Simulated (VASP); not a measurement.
# Ca2CuS2O2 (P4/mmm) in VASP: reference runs

How does Ca2CuS2O2 come out in PBE? The cell is run as given and disturbed, then over a range of volumes.

Everything below comes from runs of VASP 6.6.1. Logs are shortened: lines on timing, memory, paths and dates and some standing lists are left out, and cuts for length are marked.

## Step 1: Starting point

It takes space group P4/mmm (No. 123, tetragonal). The conventional cell has a = 3.862 Å, b = 3.862 Å, c = 7.745 Å, α = 90.00°, β = 90.00°, γ = 90.00°. Cu (site symmetry 4/mmm) is surrounded by 4 O at 1.93 Å. Around Ca (site symmetry 4mm) lie 4 O at 2.52 Å. Around S (site symmetry 4mm) lie 1 S at 2.14 Å. O (site symmetry mmm) is surrounded by 2 Cu at 1.93 Å.

The cell comes from a database or a generator and needn't be the stable form of this composition.

## Step 2: Single point, PBE

The input, INCAR:

```
SYSTEM = Ca2CuS2O2
ALGO = Normal
EDIFF = 1E-7
ENCUT = 520
GGA = PE
ISIF = 2
ISMEAR = -1
LASPH = .True.
LCHARG = .True.
LELF = .True.
LREAL = .False.
LVHAR = .True.
LWAVE = .False.
NBANDS = 36
NELM = 80
PREC = Accurate
SIGMA = 0.05
```

The input, KPOINTS:

```
k-points
0
Gamma
  7 7 4
  0 0 0
```

The input, POSCAR:

```
Ca2CuS2O2
1.0
    3.8624990000      0.0000000000      0.0000000000
    0.0000000000      3.8624990000      0.0000000000
    0.0000000000      0.0000000000      7.7454740000
Cu Ca S O
1 2 2 2
Direct
    0.0000000000      0.0000000000      0.5000000000
    0.5000000000      0.5000000000      0.2918880000
    0.5000000000      0.5000000000      0.7081120000
    0.0000000000      0.0000000000      0.1383120000
    0.0000000000      0.0000000000      0.8616880000
    0.5000000000      0.0000000000      0.5000000000
    0.0000000000      0.5000000000      0.5000000000
```

Potentials or basis: VASP PAW PBE potentials, release 64 (Cu, Ca_sv, S, O).

Launch:

```
$ cat potpaw_PBE.64/Cu/POTCAR potpaw_PBE.64/Ca_sv/POTCAR potpaw_PBE.64/S/POTCAR potpaw_PBE.64/O/POTCAR > POTCAR
$ mpirun -np 1 vasp_std > vasp.out
```

OUTCAR:

```text
SYSTEM = Ca2CuS2O2
   EDIFF = 1E-7
   ENCUT = 520
   GGA = PE
   ISIF = 2
   ISMEAR = -1
   LASPH = .True.
   LREAL = .False.
   NELM = 80
   PREC = Accurate

 ion  position               nearest neighbor table
   1  0.000  0.000  0.500-   6 1.93   7 1.93   7 1.93   6 1.93
   2  0.500  0.500  0.292-   6 2.52   7 2.52   6 2.52   7 2.52   4 2.98   4 2.98   4 2.98   4 2.98

   3  0.500  0.500  0.708-   6 2.52   7 2.52   6 2.52   7 2.52   5 2.98   5 2.98   5 2.98   5 2.98

   4  0.000  0.000  0.138-   5 2.14   2 2.98   2 2.98   2 2.98   2 2.98
   5  0.000  0.000  0.862-   4 2.14   3 2.98   3 2.98   3 2.98   3 2.98
   6  0.500  0.000  0.500-   1 1.93   1 1.93   3 2.52   2 2.52   3 2.52   2 2.52
   7  0.000  0.500  0.500-   1 1.93   1 1.93   3 2.52   2 2.52   2 2.52   3 2.52

  LATTYP: Found a simple tetragonal cell.
 ALAT       =     3.8624990000
 C/A-ratio  =     2.0053012311

  Lattice vectors:

 A1 = (   3.8624990000,   0.0000000000,   0.0000000000)
 A2 = (   0.0000000000,   3.8624990000,   0.0000000000)
 A3 = (   0.0000000000,   0.0000000000,   7.7454740000)

Analysis of symmetry for initial positions (statically):
=====================================================================
 Subroutine PRICEL returns:
 Original cell was already a primitive cell.

 Routine SETGRP: Setting up the symmetry group for a
 simple tetragonal supercell.

 Subroutine GETGRP returns: Found 16 space group operations
 (whereof 16 operations were pure point group operations)
 out of a pool of 16 trial point group operations.

The static configuration has the point symmetry D_4h.

Analysis of symmetry for dynamics (positions and initial velocities):
=====================================================================
 Subroutine PRICEL returns:
 Original cell was already a primitive cell.

 Routine SETGRP: Setting up the symmetry group for a
 simple tetragonal supercell.

 Subroutine GETGRP returns: Found 16 space group operations
 (whereof 16 operations were pure point group operations)
 out of a pool of 16 trial point group operations.

The dynamic configuration has the point symmetry D_4h.

 Subroutine INISYM returns: Found 16 space group operations
 (whereof 16 operations are pure point group operations),
 and found     1 'primitive' translations

----------------------------------------------------------------------------------------

                                     Primitive cell

  volume of cell :     115.5539

  direct lattice vectors                    reciprocal lattice vectors
     3.862499000  0.000000000  0.000000000     0.258899743  0.000000000  0.000000000
     0.000000000  3.862499000  0.000000000     0.000000000  0.258899743  0.000000000
     0.000000000  0.000000000  7.745474000     0.000000000  0.000000000  0.129107657

  length of vectors
     3.862499000  3.862499000  7.745474000     0.258899743  0.258899743  0.129107657

  position of ions in fractional coordinates (direct lattice)
     0.000000000  0.000000000  0.500000000
     0.500000000  0.500000000  0.291888000
     0.500000000  0.500000000  0.708112000
     0.000000000  0.000000000  0.138312000
     0.000000000  0.000000000  0.861688000
     0.500000000  0.000000000  0.500000000
     0.000000000  0.500000000  0.500000000

  ion indices of the primitive-cell ions
   primitive index   ion index
                 1           1
                 2           2
                 3           3
                 4           4
                 5           5
                 6           6
                 7           7

----------------------------------------------------------------------------------------

 KPOINTS: k-points

Automatic generation of k-mesh.
 Grid dimensions read from file:
 generate k-points for:    7    7    4

 Generating k-lattice:

  Cartesian coordinates                     Fractional coordinates (reciprocal lattice)
     0.036985678  0.000000000  0.000000000     0.142857143  0.000000000  0.000000000
     0.000000000  0.036985678  0.000000000     0.000000000  0.142857143  0.000000000
     0.000000000  0.000000000  0.032276914     0.000000000  0.000000000  0.250000000

  Length of vectors
     0.036985678  0.036985678  0.032276914

  Shift w.r.t. Gamma in fractional coordinates (k-lattice)
     0.000000000  0.000000000  0.000000000

 Subroutine IBZKPT returns following result:
 ===========================================

 Found     30 irreducible k-points:

 Following reciprocal coordinates:
            Coordinates               Weight
  0.000000  0.000000  0.000000      1.000000
  0.142857  0.000000  0.000000      4.000000
  0.285714  0.000000  0.000000      4.000000
  0.428571  0.000000  0.000000      4.000000
  0.142857  0.142857  0.000000      4.000000
  0.285714  0.142857  0.000000      8.000000
[... 16 lines left out ...]
  0.285714  0.000000  0.500000      4.000000
  0.428571  0.000000  0.500000      4.000000
 [... further k-points ...]
   k-points           NKPTS =     30   k-points in BZ     NKDIM =     30   number of bands    NBANDS=     36
   number of dos      NEDOS =    301   number of ions     NIONS =      7
   total plane-waves  NPLWV =  54000
   dimension x,y,z NGX =    30 NGY =   30 NGZ =   60
   dimension x,y,z NGXF=    60 NGYF=   60 NGZF=  120
   ions per type =               1   2   2   2
   NGX,Y,Z   is equivalent  to a cutoff of  12.91, 12.91, 12.88 a.u.
   NGXF,Y,Z  is equivalent  to a cutoff of  25.82, 25.82, 25.76 a.u.
 SYSTEM =  Ca2CuS2O2
   PREC   = accura    normal or accurate (medium, high low for compatibility)
   ISTART =      0    job   : 0-new  1-cont  2-samecut
   ICHARG =      2    charge: 1-file 2-atom 10-const
   ISPIN  =      1    spin polarized calculation?
   LNONCOLLINEAR =      F non collinear calculations
   LSORBIT =      F    spin-orbit coupling
   LASPH  =      T    aspherical Exc in radial PAW
   ENCUT  =  520.0 eV  38.22 Ry    6.18 a.u.   7.18  7.18 14.40*2*pi/ulx,y,z
   NELM   =     80;   NELMIN=  2; NELMDL= -5     # of ELM steps
   EDIFF  = 0.1E-06   stopping-criterion for ELM
   LREAL  =      F    real-space projection
   EDIFFG = 0.1E-05   stopping-criterion for IOM
   NSW    =      0    number of steps for IOM
   IBRION =     -1    ionic relax: 0-MD 1-quasi-New 2-CG
   NFREE  =      0    steps in history (QN), initial steepest desc. (CG)
   ISIF   =      2    stress and relaxation
   ISYM   =      2    0-nonsym 1-usesym 2-fastsym
   POTIM  = 0.5000    time-step for ionic-motion
   TEBEG  =    0.0;   TEEND  =   0.0 temperature during run
   PSTRESS=    0.0 pullay stress
   NELECT =      55.0000    total number of electrons
   NUPDOWN=      -1.0000    fix difference up-down
   EMIN   =  10.00;   EMAX   =-10.00  energy-range for DOS
   EFERMI =   0.00;   METHOD = LEGACY
   ISMEAR =    -1;   SIGMA  =   0.05  broadening in eV -4-tet -1-fermi 0-gaus
   EFERMI_NEDOS =   21; number of points for ismear=-14 and -15
   IALGO  =     38    algorithm
   IMIX   =      4    mixing-type and parameters
     AMIX     =   0.40;   BMIX     =  1.00
     AMIX_MAG =   1.60;   BMIX_MAG =  1.00
  volume/ion in A,a.u.               =      16.51       111.40
  Fermi-wavevector in a.u.,A,eV,Ry     =   1.278206  2.415459 22.229338  1.633810
  Thomas-Fermi vector in A             =   2.410762
   LORBIT       =      0    0 simple, 1 ext, 2 COOP (PROOUT), +10 PAW based schemes
   GGA     = PE    functional components
   LHFCALC =     F    Hartree Fock is set to
   AEXX    =    0.0000 exact exchange contribution
   IVDW    =     0    specifies the selected vdW correction
   LEPSILON=     F    determine dielectric tensor
   LRPA    =     F    only Hartree local field effects (RPA)
 non-spin polarized calculation
  energy-cutoff  :      520.00
  volume of cell :      115.55
 maximum number of plane-waves:      3136
 NGX is ok and might be reduce to    30
   NGX = 15   NGY = 15   NGZ = 29

 number of electron      54.9999996 magnetization

 Free energy of the ion-electron system (eV)
  ---------------------------------------------------
  ext. energy  EPLUGINS =         0.00000000
  ---------------------------------------------------
  free energy    TOTEN  =       -36.91585916 eV

  energy without entropy =      -36.89531437  energy(sigma->0) =      -36.90558676

 E-fermi :   3.9944     XC(G=0):  -9.9953

 val. band max:        3.9196805452   @ k =   0.2857   0.1429   0.0000
 cond. band min:       4.0241321200   @ k =   0.4286   0.1429   0.5000
 fundamental gap:      0.1044515748
 Fermi energy:         3.9944095686

 k-point     1 :       0.0000    0.0000    0.0000
  band No.  band energies     occupation
      1     -35.6875      2.00000
      2     -35.6593      2.00000
      3     -17.1219      2.00000
      4     -16.6740      2.00000
      5     -16.6740      2.00000
      6     -16.6406      2.00000
[... 28 lines left out ...]
     35       9.3264      0.00000
     36       9.5235      0.00000

 k-point     2 :       0.1429    0.0000    0.0000
  band No.  band energies     occupation
      1     -35.6861      2.00000
      2     -35.6581      2.00000
      3     -17.1028      2.00000
      4     -16.7213      2.00000
      5     -16.6716      2.00000
      6     -16.6562      2.00000
[... 28 lines left out ...]
     35       9.2621      0.00000
     36       9.4728      0.00000

 k-point     3 :       0.2857    0.0000    0.0000
  band No.  band energies     occupation
      1     -35.6829      2.00000
      2     -35.6554      2.00000
      3     -17.0556      2.00000
      4     -16.8270      2.00000
      5     -16.7088      2.00000
      6     -16.6662      2.00000
[... 28 lines left out ...]
     35       9.4980      0.00000
     36       9.7513      0.00000
[... 742 lines left out ...]
 k-point    23 :       0.2857    0.0000    0.5000
  band No.  band energies     occupation
      1     -35.6826      2.00000
      2     -35.6557      2.00000
      3     -17.0493      2.00000
      4     -16.8222      2.00000
      5     -16.7122      2.00000
      6     -16.6655      2.00000
[... 28 lines left out ...]
     35       9.6315      0.00000
     36       9.7504      0.00000

 k-point    24 :       0.4286    0.0000    0.5000
  band No.  band energies     occupation
      1     -35.6800      2.00000
      2     -35.6534      2.00000
      3     -16.9939      2.00000
      4     -16.9199      2.00000
      5     -16.7551      2.00000
      6     -16.6612      2.00000
[... 28 lines left out ...]
     35       9.5063      0.00000
     36       9.8471      0.00000

 [... further k-points ...]
[... 5 lines left out ...]
  --------------------------------------------------------------------------------------
  -------------------------------------------------------------------------------------
  Total        0.3531350      0.3531350     -0.0992248      0.0000000      0.0000000     -0.0000000
  in kB        4.8962835      4.8962835     -1.3757703      0.0000000      0.0000000     -0.0000000
  external PRESSURE =       2.8055989 kB  Pullay stress =       0.0000000 kB

 VOLUME and BASIS-vectors are now :
 -----------------------------------------------------------------------------
  energy-cutoff  :      520.00
  volume of cell :      115.55
      direct lattice vectors                 reciprocal lattice vectors
     3.862499000  0.000000000  0.000000000     0.258899743  0.000000000  0.000000000
     0.000000000  3.862499000  0.000000000     0.000000000  0.258899743  0.000000000
     0.000000000  0.000000000  7.745474000     0.000000000  0.000000000  0.129107657

 POSITION                                       TOTAL-FORCE (eV/Angst)
 -----------------------------------------------------------------------------------
      0.00000      0.00000      3.87274         0.000000      0.000000     -0.000000
      1.93125      1.93125      2.26081         0.000000      0.000000      0.154054
      1.93125      1.93125      5.48466        -0.000000     -0.000000     -0.154054
      0.00000      0.00000      1.07129        -0.000000     -0.000000     -0.039010
      0.00000      0.00000      6.67418         0.000000      0.000000      0.039010
      1.93125      0.00000      3.87274         0.000000      0.000000     -0.000000
      0.00000      1.93125      3.87274         0.000000      0.000000     -0.000000
 -----------------------------------------------------------------------------------
    total drift:                                0.000000      0.000000      0.000000

  FREE ENERGIE OF THE ION-ELECTRON SYSTEM (eV)
  ---------------------------------------------------
  free  energy   TOTEN  =       -36.9158591551 eV

  energy  without entropy=      -36.8953143665  energy(sigma->0) =      -36.90558676
```

It took 3.5 min on 1 thread of Intel Xeon Platinum 8259CL at 2.50GHz (Skylake/Cascade Lake), shared host; peak memory 0.3 GiB.

Results:

| Item | Value |
| --- | --- |
| Free energy | -36.9159 eV |
| Pressure | 0.3 GPa |
| Largest force | 0.154 eV/Å |
| Band gap on the k mesh | none (metal or under the smearing width) |

Forces in eV/Å, atoms in the order of the input:
```
Cu   0.000  0.000  0.000
Ca   0.000  0.000  0.154
Ca   0.000  0.000 -0.154
S    0.000  0.000 -0.039
S    0.000  0.000  0.039
O    0.000  0.000  0.000
O    0.000  0.000  0.000
```

Levels at points of the mesh, in eV from the Fermi level:
```csv
k point,band 24,band 25,band 26,band 27,band 28,band 29,band 30,band 31,band 32,band 33
"(0.00, 0.00, 0.00)",-1.94,-1.66,-1.66,-0.09,-0.09,2.17,2.63,3.34,4.48,4.83
"(0.00, 0.00, 0.50)",-1.95,-1.79,-1.79,-0.08,-0.08,1.24,2.94,3.75,4.24,4.73
```

Caveat: an odd number of electrons without spin polarisation forces a metal; a magnetic or distorted state may lie lower; the run has no spin polarisation; semilocal functionals often make such compounds metallic where correlation or magnetic order opens a gap, which also shifts bond lengths. With open d or f shells a metallic result of PBE can be an artefact of self-interaction; +U or a hybrid may open a gap.

## Step 3: Single point, PBE (atoms moved at random, drawn with an rms of 0.05 Å)

The input, INCAR:

```
PREC = Accurate
ENCUT = 520
EDIFF = 1E-7
ISMEAR = -1
SIGMA = 0.05
LREAL = False
LASPH = True
NELM = 100
ALGO = Normal
ISIF = 2
LWAVE = False
LCHARG = False
GGA = PE
NBANDS = 36
```

The input, KPOINTS:

```
Automatic mesh
0
Gamma
  7 7 4
```

The input, POSCAR:

```
Ca2CuS2O2
1.0
    3.8624990000      0.0000000000      0.0000000000
    0.0000000000      3.8624990000      0.0000000000
    0.0000000000      0.0000000000      7.7454740000
Cu Ca S O
1 2 2 2
Direct
   -0.0080150000     -0.0108010000      0.5055410000
    0.4992990000      0.4983390000      0.2845860000
    0.4962160000      0.5038300000      0.7104220000
   -0.0093550000      0.0163560000      0.1387130000
   -0.0071370000     -0.0128320000      0.8633500000
    0.4969290000     -0.0110930000      0.5009070000
    0.0023260000      0.4927050000      0.4956780000
```

Potentials or basis: VASP PAW PBE potentials, release 64 (Cu, Ca_sv, S, O).

Launch:

```
$ cat potpaw_PBE.64/Cu/POTCAR potpaw_PBE.64/Ca_sv/POTCAR potpaw_PBE.64/S/POTCAR potpaw_PBE.64/O/POTCAR > POTCAR
$ mpirun -np 1 vasp_std > vasp.out
```

OUTCAR:

```text
PREC = Accurate
   ENCUT = 520
   EDIFF = 1E-7
   ISMEAR = -1
   LREAL = False
   LASPH = True
   NELM = 100
   ISIF = 2
   GGA = PE

 ion  position               nearest neighbor table
   1  0.992  0.989  0.506-   6 1.91   7 1.92   7 1.95   6 1.95   5 2.77
   2  0.499  0.498  0.285-   7 2.52   6 2.53   7 2.54   4 2.89   4 2.93   4 2.98
   3  0.496  0.504  0.710-   6 2.48   7 2.53   6 2.57   7 2.57   5 2.93   5 2.94
   4  0.991  0.016  0.139-   5 2.14   2 2.89   2 2.93   2 2.98
   5  0.993  0.987  0.863-   4 2.14   1 2.77   3 2.93   3 2.94
   6  0.497  0.989  0.501-   1 1.91   1 1.95   3 2.48   2 2.53   3 2.57
   7  0.002  0.493  0.496-   1 1.92   1 1.95   2 2.52   3 2.53   2 2.54   3 2.57

  LATTYP: Found a simple tetragonal cell.
 ALAT       =     3.8624990000
 C/A-ratio  =     2.0053012311

  Lattice vectors:

 A1 = (   3.8624990000,   0.0000000000,   0.0000000000)
 A2 = (   0.0000000000,   3.8624990000,   0.0000000000)
 A3 = (   0.0000000000,   0.0000000000,   7.7454740000)

Analysis of symmetry for initial positions (statically):
=====================================================================
 Subroutine PRICEL returns:
 Original cell was already a primitive cell.
[... 180 lines left out ...]

 E-fermi :   4.0399     XC(G=0): -10.0033

 val. band max:        3.9948333557   @ k =  -0.2857   0.1429   0.0000
 cond. band min:       4.0661880243   @ k =   0.1429   0.4286   0.5000
 fundamental gap:      0.0713546686
 Fermi energy:         4.0398779527

 k-point     1 :       0.0000    0.0000    0.0000
  band No.  band energies     occupation
      1     -35.6961      2.00000
      2     -35.6649      2.00000
      3     -17.0716      2.00000
      4     -16.6852      2.00000
      5     -16.6811      2.00000
      6     -16.6585      2.00000
[... 925 lines left out ...]
     35      10.2771      0.00000
     36      10.5054      0.00000

 [... further k-points ...]
[... 5 lines left out ...]
  --------------------------------------------------------------------------------------
  -------------------------------------------------------------------------------------
  Total        0.3057968      0.1785470     -0.3295943     -0.0171114      0.1489942     -0.0020030
  in kB        4.2399312      2.4755880     -4.5698878     -0.2372528      2.0658323     -0.0277716
  external PRESSURE =       0.7152105 kB  Pullay stress =       0.0000000 kB

 VOLUME and BASIS-vectors are now :
 -----------------------------------------------------------------------------
  energy-cutoff  :      520.00
  volume of cell :      115.55
      direct lattice vectors                 reciprocal lattice vectors
     3.862499000  0.000000000  0.000000000     0.258899743  0.000000000  0.000000000
     0.000000000  3.862499000  0.000000000     0.000000000  0.258899743  0.000000000
     0.000000000  0.000000000  7.745474000     0.000000000  0.000000000  0.129107657

 POSITION                                       TOTAL-FORCE (eV/Angst)
 -----------------------------------------------------------------------------------
      3.83154      3.82078      3.91565         0.359755      0.283137     -0.174567
      1.92854      1.92483      2.20425        -0.098353      0.114959      0.536765
      1.91663      1.94604      5.50256        -0.040736     -0.241761     -0.403686
      3.82637      0.06318      1.07440         0.076638     -0.177506      0.000037
      3.83493      3.81294      6.68705         0.019822      0.142537     -0.106953
      1.91939      3.81965      3.87976        -0.202927      0.056880      0.044555
      0.00898      1.90307      3.83926        -0.114199     -0.178246      0.103850
 -----------------------------------------------------------------------------------
    total drift:                               -0.000136      0.000215     -0.000458

  FREE ENERGIE OF THE ION-ELECTRON SYSTEM (eV)
  ---------------------------------------------------
  free  energy   TOTEN  =       -36.8633269309 eV

  energy  without entropy=      -36.8456845128  energy(sigma->0) =      -36.85450572
```

Run time: 12 min. Hardware: 1 thread of Intel Xeon Platinum 8259CL at 2.50GHz (Skylake/Cascade Lake), shared host; peak memory 0.51 GiB.

What came out:

| Quantity | Value |
| --- | --- |
| Free energy | -36.8633 eV |
| Pressure | 0.1 GPa |
| Largest force | 0.558 eV/Å |
| Band gap on the k mesh | none (metal or under the smearing width) |

Forces on the atoms (eV/Å):
```
Cu   0.360  0.283 -0.175
Ca  -0.098  0.115  0.537
Ca  -0.041 -0.242 -0.404
S    0.077 -0.178  0.000
S    0.020  0.143 -0.107
O   -0.203  0.057  0.045
O   -0.114 -0.178  0.104
```

Caveat: an odd number of electrons without spin polarisation forces a metal; a magnetic or distorted state may lie lower; the run has no spin polarisation; semilocal functionals often make such compounds metallic where correlation or magnetic order opens a gap, which also shifts bond lengths.

[end of part 1 of 2]
